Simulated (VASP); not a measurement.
# PtPb (P6_3/mmc) in VASP: notebook

The runs below take PtPb through electric field gradients, with LDA, r2SCAN.

Program: VASP 6.6.1. These are calculated values, not measurements. Logs are shortened: lines on timing, memory, paths and dates and some standing lists are left out, and cuts for length are marked.

### 1 The cell of the first run

It takes space group P6_3/mmc (No. 194, hexagonal). Conventional cell: a = 4.327 Å, b = 4.327 Å, c = 5.525 Å, α = 90.00°, β = 90.00°, γ = 120.00°. Within 3.6 Å of Pt (site symmetry -3m) lie 2 Pt at 2.76 Å and 6 Pb at 2.85 Å. Within 3.8 Å of Pb (site symmetry -6m2) lie 6 Pt at 2.85 Å and 6 Pb at 3.72 Å.

### 2 Electric field gradients, LDA

INCAR reads:

```
SYSTEM = PtPb
PREC     = Accurate       ! precision mode
ENCUT    = 520            ! plane-wave cutoff, eV
EDIFF    = 1E-8           ! SCF threshold, eV
ISMEAR   = -1             ! smearing method
SIGMA    = 0.05           ! smearing width, eV
LREAL    = .False.        ! projectors in reciprocal space
LASPH    = .True.         ! aspherical terms in the spheres
NELM     = 60             ! most SCF steps
ALGO     = Normal         ! electronic algorithm
ISIF     = 2              ! what is computed and relaxed
LWAVE    = .False.        ! write WAVECAR
LCHARG   = .False.        ! write CHGCAR
GGA      = CA             ! functional
LEFG     = .True.       
NBANDS   = 32             ! bands
```

KPOINTS reads:

```
Automatic mesh
0
Gamma
  9 9 6
  0 0 0
```

POSCAR reads:

```
PtPb
1.0
    4.3270824660      0.0000000000      0.0000000000
   -2.1635412330      3.7473633398      0.0000000000
    0.0000000000      0.0000000000      5.5247876500
Pt Pb
2 2
Direct
    0.0000000000      0.0000000000      0.5000000000
    0.0000000000      0.0000000000      0.0000000000
    0.3333333333      0.6666666667      0.2500000000
    0.6666666667      0.3333333333      0.7500000000
```

Potentials or basis: VASP PAW LDA potentials, release 64 (Pt, Pb_d).

On the command line:

```
$ cat potpaw_LDA.64/Pt/POTCAR potpaw_LDA.64/Pb_d/POTCAR > POTCAR
$ mpirun -np 1 vasp_std > vasp.out
```

OUTCAR:

```text
SYSTEM = PtPb
   PREC = Accurate
   ENCUT = 520
   EDIFF = 1E-8
   ISMEAR = -1
   LREAL = .False.
   LASPH = .True.
   NELM = 60
   ISIF = 2
   GGA = CA

 ion  position               nearest neighbor table
   1  0.000  0.000  0.500-   2 2.76   2 2.76   4 2.85   3 2.85   3 2.85   4 2.85   4 2.85   3 2.85

   2  0.000  0.000  0.000-   1 2.76   1 2.76   4 2.85   3 2.85   3 2.85   4 2.85   4 2.85   3 2.85

   3  0.333  0.667  0.250-   1 2.85   2 2.85   1 2.85   2 2.85   1 2.85   2 2.85   4 3.72   4 3.72
                             4 3.72   4 3.72   4 3.72   4 3.72
   4  0.667  0.333  0.750-   1 2.85   2 2.85   1 2.85   2 2.85   1 2.85   2 2.85   3 3.72   3 3.72
                             3 3.72   3 3.72   3 3.72   3 3.72

  LATTYP: Found a hexagonal cell.
 ALAT       =     4.3270824660
 C/A-ratio  =     1.2767927798

  Lattice vectors:

 A1 = (   4.3270824660,   0.0000000000,   0.0000000000)
 A2 = (  -2.1635412330,   3.7473633398,   0.0000000000)
 A3 = (   0.0000000000,   0.0000000000,   5.5247876500)

Analysis of symmetry for initial positions (statically):
=====================================================================
 Subroutine PRICEL returns:
 Original cell was already a primitive cell.

 Routine SETGRP: Setting up the symmetry group for a
 hexagonal supercell.

 Subroutine GETGRP returns: Found 24 space group operations
 (whereof 12 operations were pure point group operations)
 out of a pool of 24 trial point group operations.

The static configuration has the point symmetry D_3d.
 The point group associated with its full space group is D_6h.

Analysis of symmetry for dynamics (positions and initial velocities):
=====================================================================
 Subroutine PRICEL returns:
 Original cell was already a primitive cell.

 Routine SETGRP: Setting up the symmetry group for a
 hexagonal supercell.

 Subroutine GETGRP returns: Found 24 space group operations
 (whereof 12 operations were pure point group operations)
 out of a pool of 24 trial point group operations.

The dynamic configuration has the point symmetry D_3d.
 The point group associated with its full space group is D_6h.

 Subroutine INISYM returns: Found 24 space group operations
 (whereof 12 operations are pure point group operations),
 and found     1 'primitive' translations

----------------------------------------------------------------------------------------

                                     Primitive cell

  volume of cell :      89.5853

  direct lattice vectors                    reciprocal lattice vectors
     4.327082466  0.000000000  0.000000000     0.231102598  0.133427147  0.000000000
    -2.163541233  3.747363340  0.000000000     0.000000000  0.266854294  0.000000000
     0.000000000  0.000000000  5.524787650     0.000000000  0.000000000  0.181002432

  length of vectors
     4.327082466  4.327082466  5.524787650     0.266854294  0.266854294  0.181002432

  position of ions in fractional coordinates (direct lattice)
     0.000000000  0.000000000  0.500000000
     0.000000000  0.000000000  0.000000000
     0.333333333  0.666666667  0.250000000
     0.666666667  0.333333333  0.750000000

  ion indices of the primitive-cell ions
   primitive index   ion index
                 1           1
                 2           2
                 3           3
                 4           4

----------------------------------------------------------------------------------------

 KPOINTS: Automatic mesh

Automatic generation of k-mesh.
 Grid dimensions read from file:
 generate k-points for:    9    9    6

 Generating k-lattice:

  Cartesian coordinates                     Fractional coordinates (reciprocal lattice)
     0.025678066  0.014825239  0.000000000     0.111111111  0.000000000  0.000000000
     0.000000000  0.029650477  0.000000000     0.000000000  0.111111111  0.000000000
     0.000000000  0.000000000  0.030167072     0.000000000  0.000000000  0.166666667

  Length of vectors
     0.029650477  0.029650477  0.030167072

  Shift w.r.t. Gamma in fractional coordinates (k-lattice)
     0.000000000  0.000000000  0.000000000

 Subroutine IBZKPT returns following result:
 ===========================================

 Found     48 irreducible k-points:

 Following reciprocal coordinates:
            Coordinates               Weight
  0.000000  0.000000  0.000000      1.000000
  0.111111 -0.000000  0.000000      6.000000
  0.222222  0.000000  0.000000      6.000000
  0.333333 -0.000000  0.000000      6.000000
  0.444444  0.000000  0.000000      6.000000
  0.111111  0.111111  0.000000      6.000000
[... 16 lines left out ...]
  0.333333  0.222222  0.166667     24.000000
  0.333333  0.333333  0.166667      4.000000
 [... further k-points ...]
   k-points           NKPTS =     48   k-points in BZ     NKDIM =     48   number of bands    NBANDS=     32
   number of dos      NEDOS =    301   number of ions     NIONS =      4
   total plane-waves  NPLWV =  43008
   dimension x,y,z NGX =    32 NGY =   32 NGZ =   42
   dimension x,y,z NGXF=    64 NGYF=   64 NGZF=   84
   ions per type =               2   2
   NGX,Y,Z   is equivalent  to a cutoff of  12.29, 12.29, 12.64 a.u.
   NGXF,Y,Z  is equivalent  to a cutoff of  24.59, 24.59, 25.28 a.u.
 SYSTEM =  PtPb
   PREC   = accura    normal or accurate (medium, high low for compatibility)
   ISTART =      0    job   : 0-new  1-cont  2-samecut
   ICHARG =      2    charge: 1-file 2-atom 10-const
   ISPIN  =      1    spin polarized calculation?
   LNONCOLLINEAR =      F non collinear calculations
   LSORBIT =      F    spin-orbit coupling
   LASPH  =      T    aspherical Exc in radial PAW
   ENCUT  =  520.0 eV  38.22 Ry    6.18 a.u.   8.05  8.05 10.27*2*pi/ulx,y,z
   NELM   =     60;   NELMIN=  2; NELMDL= -5     # of ELM steps
   EDIFF  = 0.1E-07   stopping-criterion for ELM
   LREAL  =      F    real-space projection
   EDIFFG = 0.1E-06   stopping-criterion for IOM
   NSW    =      0    number of steps for IOM
   IBRION =     -1    ionic relax: 0-MD 1-quasi-New 2-CG
   NFREE  =      0    steps in history (QN), initial steepest desc. (CG)
   ISIF   =      2    stress and relaxation
   ISYM   =      2    0-nonsym 1-usesym 2-fastsym
   POTIM  = 0.5000    time-step for ionic-motion
   TEBEG  =    0.0;   TEEND  =   0.0 temperature during run
   PSTRESS=    0.0 pullay stress
   NELECT =      48.0000    total number of electrons
   NUPDOWN=      -1.0000    fix difference up-down
   EMIN   =  10.00;   EMAX   =-10.00  energy-range for DOS
   EFERMI =   0.00;   METHOD = LEGACY
   ISMEAR =    -1;   SIGMA  =   0.05  broadening in eV -4-tet -1-fermi 0-gaus
   EFERMI_NEDOS =   21; number of points for ismear=-14 and -15
   IALGO  =     38    algorithm
   IMIX   =      4    mixing-type and parameters
     AMIX     =   0.40;   BMIX     =  1.00
     AMIX_MAG =   1.60;   BMIX_MAG =  1.00
  volume/ion in A,a.u.               =      22.40       151.14
  Fermi-wavevector in a.u.,A,eV,Ry     =   1.329668  2.512707 24.055314  1.768016
  Thomas-Fermi vector in A             =   2.458813
   LORBIT       =      0    0 simple, 1 ext, 2 COOP (PROOUT), +10 PAW based schemes
   GGA     = CA    functional components
   LHFCALC =     F    Hartree Fock is set to
   AEXX    =    0.0000 exact exchange contribution
   IVDW    =     0    specifies the selected vdW correction
   LEPSILON=     F    determine dielectric tensor
   LRPA    =     F    only Hartree local field effects (RPA)
 non-spin polarized calculation
  energy-cutoff  :      520.00
  volume of cell :       89.59
 maximum number of plane-waves:      2430
   NGX = 17   NGY = 17   NGZ = 21

 number of electron      48.0000002 magnetization

 Free energy of the ion-electron system (eV)
  ---------------------------------------------------
  ext. energy  EPLUGINS =         0.00000000
  ---------------------------------------------------
  free energy    TOTEN  =       -24.38397491 eV

  energy without entropy =      -24.36479403  energy(sigma->0) =      -24.37438447

 E-fermi :   8.1517     XC(G=0): -11.5540

 val. band max:        8.1440012283   @ k =   0.1111  -0.0000   0.3333
 cond. band min:       8.1560028374   @ k =   0.2222   0.0000   0.5000
 fundamental gap:      0.0120016091
 Fermi energy:         8.1517112127

 k-point     1 :       0.0000    0.0000    0.0000
  band No.  band energies     occupation
      1      -8.6441      2.00000
      2      -8.6441      2.00000
      3      -8.5607      2.00000
      4      -8.5406      2.00000
      5      -8.5406      2.00000
      6      -8.5139      2.00000
[... 24 lines left out ...]
     31      15.1808      0.00000
     32      15.1808      0.00000

 k-point     2 :       0.1111   -0.0000    0.0000
  band No.  band energies     occupation
      1      -8.6425      2.00000
      2      -8.6360      2.00000
      3      -8.5695      2.00000
      4      -8.5341      2.00000
      5      -8.5320      2.00000
      6      -8.5234      2.00000
[... 24 lines left out ...]
     31      15.1439      0.00000
     32      15.4016      0.00000
[... 733 lines left out ...]
     31      16.7505      0.00000
     32      16.9806      0.00000

 k-point    24 :       0.3333    0.3333    0.1667
  band No.  band energies     occupation
      1      -8.6771      2.00000
      2      -8.5730      2.00000
      3      -8.5730      2.00000
      4      -8.5418      2.00000
      5      -8.5298      2.00000
      6      -8.5298      2.00000
[... 24 lines left out ...]
     31      17.4227      0.00000
     32      17.4227      0.00000

 [... further k-points ...]

------------------------ aborting loop because EDIFF is reached ----------------------------------------

  FORCE on cell =-STRESS in cart. coord.  units (eV):
  Direction    XX          YY          ZZ          XY          YZ          ZX
  --------------------------------------------------------------------------------------
  -------------------------------------------------------------------------------------
  Total       -2.6699157     -2.6699157     -3.1150212      0.0000000      0.0000000      0.0000000
  in kB      -47.7498018    -47.7498018    -55.7102385      0.0000000      0.0000000      0.0000000
  external PRESSURE =     -50.4032807 kB  Pullay stress =       0.0000000 kB

 VOLUME and BASIS-vectors are now :
 -----------------------------------------------------------------------------
  energy-cutoff  :      520.00
  volume of cell :       89.59
      direct lattice vectors                 reciprocal lattice vectors
     4.327082466  0.000000000  0.000000000     0.231102598  0.133427147  0.000000000
    -2.163541233  3.747363340  0.000000000     0.000000000  0.266854294  0.000000000
     0.000000000  0.000000000  5.524787650     0.000000000  0.000000000  0.181002432

 POSITION                                       TOTAL-FORCE (eV/Angst)
 -----------------------------------------------------------------------------------
      0.00000      0.00000      2.76239        -0.000000      0.000000     -0.000000
      0.00000      0.00000      0.00000        -0.000000      0.000000     -0.000000
     -0.00000      2.49824      1.38120         0.000000      0.000000      0.000000
      2.16354      1.24912      4.14359        -0.000000     -0.000000     -0.000000
 -----------------------------------------------------------------------------------
    total drift:                                0.000000     -0.000000      0.000000

  FREE ENERGIE OF THE ION-ELECTRON SYSTEM (eV)
  ---------------------------------------------------
  free  energy   TOTEN  =       -24.3839749078 eV

  energy  without entropy=      -24.3647940304  energy(sigma->0) =      -24.37438447

 Electric field gradients (V/A^2)
---------------------------------------------------------------------
 ion       V_xx      V_yy      V_zz      V_xy      V_xz      V_yz
---------------------------------------------------------------------
   1     122.588   122.589  -245.177     0.000    -0.000     0.000
   2     122.588   122.589  -245.177     0.000     0.000    -0.000
   3     -88.244   -88.245   176.489    -0.001     0.000     0.000
   4     -88.244   -88.245   176.489    -0.001     0.000     0.000
---------------------------------------------------------------------

 Electric field gradients after diagonalization (V/A^2)
 (convention: |V_zz| > |V_xx| > |V_yy|)
----------------------------------------------------------------------
 ion       V_xx      V_yy      V_zz     asymmetry (V_yy - V_xx)/ V_zz
----------------------------------------------------------------------
   1     122.589   122.588  -245.177       0.000
   2     122.589   122.588  -245.177       0.000
   3     -88.246   -88.243   176.489       0.000
   4     -88.246   -88.243   176.489       0.000
----------------------------------------------------------------------

           NMR quadrupolar parameters

 Cq : quadrupolar parameter    Cq=e*Q*V_zz/h
 eta: asymmetry parameters     (V_yy - V_xx)/ V_zz
 Q  : nuclear electric quadrupole moment in mb (millibarn)
----------------------------------------------------------------------
 ion       Cq(MHz)       eta       Q (mb)
----------------------------------------------------------------------
   1      -0.593       0.000       1.000
   2      -0.593       0.000       1.000
   3       0.427       0.000       1.000
   4       0.427       0.000       1.000
----------------------------------------------------------------------
```

Run time: 53 s. Hardware: 1 thread of Intel Xeon Platinum 8559C (Emerald Rapids), shared host; peak memory 0.23 GiB.

Results:

| Quantity | Value |
| --- | --- |
| Free energy | -24.3840 eV |
| Pressure | -5.0 GPa |
| Band gap on the k mesh | zero (bands 24 and 25 overlap by 3.18 eV) |
| Largest electric field gradient by atom | Pt -245.2; Pb +176.5 V/Å² |

Electric field gradients, principal values (V/Å²):
```csv
atom,least,middle,greatest (by size)
1 Pt,122.588,122.589,-245.177
2 Pt,122.588,122.589,-245.177
3 Pb,-88.243,-88.246,176.489
4 Pb,-88.243,-88.246,176.489
```

Caveat: the cell stands under tension; without QUAD_EFG the Cq values of the log hold for a quadrupole moment of 1 mb, not for the nuclei; spin-orbit coupling is left out, which moves the levels of the heavy elements.

[end of part 1 of 2]
